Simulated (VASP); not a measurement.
# LiF (Griceite) (Fm-3m) in VASP: vibrations by perturbation theory with PBE

Aim: the vibrations by perturbation theory of LiF (Griceite) with PBE.

Program: VASP 6.6.1. These are calculated values, not measurements. Logs are shortened: lines on timing, memory, paths and dates and some standing lists are left out, and cuts for length are marked.

## 1. The cell of the first run

The structure is cubic, space group Fm-3m (No. 225). Conventional cell: a = 4.068 Å, b = 4.068 Å, c = 4.068 Å, α = 90.00°, β = 90.00°, γ = 90.00°. Li (site symmetry m-3m) has 6 F at 2.03 Å within 2.7 Å. F (site symmetry m-3m) has 6 Li at 2.03 Å within 2.7 Å.

## 2. Vibrations by perturbation theory, PBE

The input, INCAR:

```
ALGO     = Normal         # electronic algorithm
EDIFF    = 1E-8           # SCF threshold, eV
ENCUT    = 520            # plane-wave cutoff, eV
GGA      = PE             # functional
IBRION   = 8              # ionic algorithm
ISIF     = 2              # what is computed and relaxed
ISMEAR   = 0              # smearing method
LASPH    = True           # aspherical terms in the spheres
LCHARG   = True           # write CHGCAR
LREAL    = False          # projectors in reciprocal space
LWAVE    = False          # write WAVECAR
NELM     = 60             # most SCF steps
NSW      = 1              # ionic steps
PREC     = Accurate       # precision mode
SIGMA    = 0.01           # smearing width, eV
```

The input, KPOINTS:

```
k-points
0
Gamma
  12 12 12
```

The input, POSCAR:

```
LiF
1.0
    0.0000000000      2.0339778588      2.0339778588
    2.0339778588      0.0000000000      2.0339778588
    2.0339778588      2.0339778588      0.0000000000
Li F
1 1
Direct
    0.0000000000      0.0000000000      0.0000000000
    0.5000000000      0.5000000000      0.5000000000
```

Potentials or basis: VASP PAW PBE potentials, release 64 (Li_sv, F).

Started as:

```sh
> cat potpaw_PBE.64/Li_sv/POTCAR potpaw_PBE.64/F/POTCAR > POTCAR
> mpirun -np 1 vasp_std > vasp.out
```

OUTCAR:

```text
EDIFF = 1E-8
   ENCUT = 520
   GGA = PE
   IBRION = 8
   ISIF = 2
   ISMEAR = 0
   LASPH = True
   LREAL = False
   NELM = 60
   NSW = 1
   PREC = Accurate

 ion  position               nearest neighbor table
   1  0.000  0.000  0.000-   2 2.03   2 2.03   2 2.03   2 2.03   2 2.03   2 2.03
   2  0.500  0.500  0.500-   1 2.03   1 2.03   1 2.03   1 2.03   1 2.03   1 2.03

  LATTYP: Found a face centered cubic cell.
 ALAT       =     4.0679557176

  Lattice vectors:

 A1 = (   0.0000000000,   2.0339778588,   2.0339778588)
 A2 = (   2.0339778588,   0.0000000000,   2.0339778588)
 A3 = (   2.0339778588,   2.0339778588,   0.0000000000)

Analysis of symmetry for initial positions (statically):
=====================================================================
 Subroutine PRICEL returns:
 Original cell was already a primitive cell.

 Routine SETGRP: Setting up the symmetry group for a
 face centered cubic supercell.

 Subroutine GETGRP returns: Found 48 space group operations
 (whereof 48 operations were pure point group operations)
 out of a pool of 48 trial point group operations.

The static configuration has the point symmetry O_h .

Analysis of symmetry for dynamics (positions and initial velocities):
=====================================================================
 Subroutine PRICEL returns:
 Original cell was already a primitive cell.

 Routine SETGRP: Setting up the symmetry group for a
 face centered cubic supercell.

 Subroutine GETGRP returns: Found 48 space group operations
 (whereof 48 operations were pure point group operations)
 out of a pool of 48 trial point group operations.

The dynamic configuration has the point symmetry O_h .

 Subroutine INISYM returns: Found 48 space group operations
 (whereof 48 operations are pure point group operations),
 and found     1 'primitive' translations

----------------------------------------------------------------------------------------

                                     Primitive cell

  volume of cell :      16.8294

  direct lattice vectors                    reciprocal lattice vectors
     0.000000000  2.033977859  2.033977859    -0.245823718  0.245823718  0.245823718
     2.033977859  0.000000000  2.033977859     0.245823718 -0.245823718  0.245823718
     2.033977859  2.033977859  0.000000000     0.245823718  0.245823718 -0.245823718

  length of vectors
     2.876479073  2.876479073  2.876479073     0.425779170  0.425779170  0.425779170

  position of ions in fractional coordinates (direct lattice)
     0.000000000  0.000000000  0.000000000
     0.500000000  0.500000000  0.500000000

  ion indices of the primitive-cell ions
   primitive index   ion index
                 1           1
                 2           2

----------------------------------------------------------------------------------------

 KPOINTS: k-points

Automatic generation of k-mesh.
 Grid dimensions read from file:
 generate k-points for:   12   12   12

 Generating k-lattice:

  Cartesian coordinates                     Fractional coordinates (reciprocal lattice)
    -0.020485310  0.020485310  0.020485310     0.083333333  0.000000000  0.000000000
     0.020485310 -0.020485310  0.020485310     0.000000000  0.083333333  0.000000000
     0.020485310  0.020485310 -0.020485310     0.000000000  0.000000000  0.083333333

  Length of vectors
     0.035481597  0.035481597  0.035481597

  Shift w.r.t. Gamma in fractional coordinates (k-lattice)
     0.000000000  0.000000000  0.000000000

 Subroutine IBZKPT returns following result:
[... 79 lines left out ...]
   LRPA    =     F    only Hartree local field effects (RPA)
 non-spin polarized calculation
 Gauss-broadening in eV      SIGMA  =   0.01
  energy-cutoff  :      520.00
  volume of cell :       16.83
 maximum number of plane-waves:       465
 NGX is ok and might be reduce to    24
   NGX = 11   NGY = 11   NGZ = 11

--------------------------------------- Ionic step        1  -------------------------------------------

 number of electron      10.0000000 magnetization

 number of electron       9.9999992 magnetization

 Free energy of the ion-electron system (eV)
  ---------------------------------------------------
  ext. energy  EPLUGINS =         0.00000000
  ---------------------------------------------------
  free energy    TOTEN  =        -9.64090545 eV

  energy without entropy =       -9.64090545  energy(sigma->0) =       -9.64090545

 E-fermi :  -1.0815     XC(G=0):  -9.8390

 val. band max:       -1.1942560116   @ k =   0.0000   0.0000   0.0000
 cond. band min:       7.6350028700   @ k =   0.0000   0.0000   0.0000
 fundamental gap:      8.8292588816
 Fermi energy:        -1.0815424270

 k-point     1 :       0.0000    0.0000    0.0000
  band No.  band energies     occupation
      1     -42.1828      2.00000
      2     -21.0885      2.00000
      3      -1.1943      2.00000
      4      -1.1943      2.00000
      5      -1.1943      2.00000
      6       7.6350      0.00000
      7      22.3826      0.00000
      8      22.3826      0.00000
      9      22.3826      0.00000
[... 265 lines left out ...]
 k-point    24 :      -0.4167    0.1667    0.0000
  band No.  band energies     occupation
      1     -42.1271      2.00000
      2     -20.6108      2.00000
      3      -3.4820      2.00000
      4      -2.0777      2.00000
      5      -1.5288      2.00000
      6      10.4761      0.00000
      7      14.5315      0.00000
      8      17.5662      0.00000
      9      17.6836      0.00000

 [... further k-points ...]

------------------------ aborting loop because EDIFF is reached ----------------------------------------

  FORCE on cell =-STRESS in cart. coord.  units (eV):
  Direction    XX          YY          ZZ          XY          YZ          ZX
  --------------------------------------------------------------------------------------
  -------------------------------------------------------------------------------------
  Total       -0.0458098     -0.0458098     -0.0458098      0.0000000      0.0000000      0.0000000
  in kB       -4.3611466     -4.3611466     -4.3611466      0.0000000      0.0000000      0.0000000
  external PRESSURE =      -4.3611466 kB  Pullay stress =       0.0000000 kB

 VOLUME and BASIS-vectors are now :
 -----------------------------------------------------------------------------
  energy-cutoff  :      520.00
  volume of cell :       16.83
      direct lattice vectors                 reciprocal lattice vectors
     0.000000000  2.033977859  2.033977859    -0.245823718  0.245823718  0.245823718
     2.033977859  0.000000000  2.033977859     0.245823718 -0.245823718  0.245823718
     2.033977859  2.033977859  0.000000000     0.245823718  0.245823718 -0.245823718

 POSITION                                       TOTAL-FORCE (eV/Angst)
 -----------------------------------------------------------------------------------
      0.00000      0.00000      0.00000        -0.000000     -0.000000      0.000000
      2.03398      2.03398      2.03398         0.000000      0.000000     -0.000000
 -----------------------------------------------------------------------------------
    total drift:                               -0.000000     -0.000000      0.000000

  FREE ENERGIE OF THE ION-ELECTRON SYSTEM (eV)
  ---------------------------------------------------
  free  energy   TOTEN  =        -9.6409054482 eV

  energy  without entropy=       -9.6409054482  energy(sigma->0) =       -9.64090545

[... ionic steps 2 to 3 ...]

--------------------------------------- Ionic step        4  -------------------------------------------

------------------------ aborting loop because EDIFF is reached ----------------------------------------

[... ionic steps 5 to 6 ...]

--------------------------------------- Ionic step        7  -------------------------------------------

 Free energy of the ion-electron system (eV)
  ---------------------------------------------------
  ---------------------------------------------------
  free energy    TOTEN  =        -0.52284127 eV

  energy without entropy =       -0.52284127

------------------------ aborting loop because EDIFF is reached ----------------------------------------

 INTERNAL STRAIN TENSOR  FOR ION    2  DIRECTION 1   (eV/Angst):
 -----------------------------------------------------------------------------
     0.00575 -0.00000  0.00000
     0.00000  0.00492  0.00000
    -0.00000  0.00000  0.00492

 INTERNAL STRAIN TENSOR FOR ION    2 for displacements in x,y,z  (eV/Angst):
          X           Y           Z          XY          YZ          ZX
  --------------------------------------------------------------------------------
  x     0.00000     0.00000     0.00000     0.00000     0.00000     0.00000
  y     0.00000     0.00000     0.00000     0.00000     0.00000     0.00000
  z     0.00000     0.00000     0.00000     0.00000     0.00000     0.00000

 SECOND DERIVATIVES (NOT SYMMETRIZED)
 ------------------------------------
               1X          1Y          1Z          2X          2Y          2Z
  1X    -1.397418    0.000000    0.000000    1.397418    0.000000    0.000000
  1Y     0.000000   -1.397418    0.000000    0.000000    1.397418    0.000000
  1Z     0.000000    0.000000   -1.397418    0.000000    0.000000    1.397418
  2X     1.378657    0.000000    0.000000   -1.378657    0.000000    0.000000
  2Y     0.000000    1.378657    0.000000    0.000000   -1.378657    0.000000
  2Z     0.000000    0.000000    1.378657    0.000000    0.000000   -1.378657

 Eigenvectors and eigenvalues of the dynamical matrix
 ----------------------------------------------------

   1 f  =    8.152094 THz    51.221114 2PiTHz  271.924570 cm-1    33.714335 meV
             X         Y         Z           dx          dy          dz
      0.000000  0.000000  0.000000    -0.000000   -0.856222    0.000000
      2.033978  2.033978  2.033978     0.000000    0.516608    0.000000
[... 21 lines left out ...]
   6 f/i=    0.024370 THz     0.153120 2PiTHz    0.812888 cm-1     0.100785 meV
             X         Y         Z           dx          dy          dz
      0.000000  0.000000  0.000000    -0.505437    0.096632   -0.045604
      2.033978  2.033978  2.033978    -0.837707    0.160157   -0.075584

--------------------------------------------------------------------------------------------------------

 ELASTIC MODULI CONTR FROM IONIC RELAXATION (kBar)
 Direction    XX          YY          ZZ          XY          YZ          ZX
 --------------------------------------------------------------------------------
 XX           0.0000      0.0000      0.0000      0.0000      0.0000      0.0000
 YY           0.0000      0.0000      0.0000      0.0000      0.0000      0.0000
 ZZ           0.0000      0.0000      0.0000      0.0000      0.0000      0.0000
 XY           0.0000      0.0000      0.0000      0.0000      0.0000      0.0000
 YZ           0.0000      0.0000      0.0000      0.0000      0.0000      0.0000
 ZX           0.0000      0.0000      0.0000      0.0000      0.0000      0.0000
 --------------------------------------------------------------------------------
```

Wall time 2.7 min (1 thread of AMD EPYC 7R43 (Zen 3), shared host); peak memory 0.15 GiB.

Results:

| Item | Value |
| --- | --- |
| Highest phonon frequency at Γ, LO-TO splitting left out | 272 cm⁻¹ |

Phonon frequencies in cm⁻¹ (negative: imaginary):
```csv
q point,frequencies
"(0.000, 0.000, 0.000)",-1 -1 -1 272 272 272
```

Caveat: the cutoff is under 1.25 times the usual one of these potentials, so pressure, stress and relaxed cells hold a basis-set (Pulay) error.
